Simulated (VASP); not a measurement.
Here is a VASP 6.6.1 calculation.

The input INCAR:

```
SYSTEM = Mo2C
PREC = Accurate ; ENCUT = 500
EDIFF = 1E-7 ; ISMEAR = 0
SIGMA = 0.02 ; LREAL = .FALSE.
LASPH = .TRUE. ; NELM = 100
ALGO = Fast ; ISIF = 2
LWAVE = .FALSE. ; LCHARG = .FALSE.
GGA = PE ; NBANDS = 23
```

File KPOINTS:

```
regular mesh
0
G
  4 4 3
  0 0 0
```

The input POSCAR:

```
Mo2C
1.0
    3.0560497016      0.0000000000      0.0000000000
   -1.5280248508      2.6466166768      0.0000000000
    0.0000000000      0.0000000000      4.6389568500
Mo C
2 1
Direct
    0.6666666667      0.3333333333      0.7502315700
    0.3333333333      0.6666666667      0.2497684300
    0.0000000000      0.0000000000      0.5000000000
```

Potentials or basis: VASP PAW PBE potentials, release 64 (Mo_sv_GW, C_GW).

Launch:

```bash
$ cat potpaw_PBE.64/Mo_sv_GW/POTCAR potpaw_PBE.64/C_GW/POTCAR > POTCAR
$ mpirun -np 1 vasp_std > vasp.out
```

Q: Estimate the pressure.

A: 1.6 GPa.

Q: Estimate the band gap on the k mesh.

A: None (metal or under the smearing width).

Q: Predict the largest force.

A: 0.058 eV/Å.

Stress tensor (GPa, compression positive):
```
 5.59  0.00  0.00
 0.00  5.59  0.00
 0.00  0.00 -6.35
```

Caveat: the k mesh is coarse (spacing up to 0.59 Å⁻¹), so the values aren't converged; the cutoff is under 1.25 times the usual one of these potentials, so pressure, stress and relaxed cells hold a basis-set (Pulay) error.

The PBE single point behind this (3 atoms in its input) took 12 s of wall time on one MPI rank of AMD EPYC 9R45 (Zen 5). The host was shared with other jobs, which can slow a run.
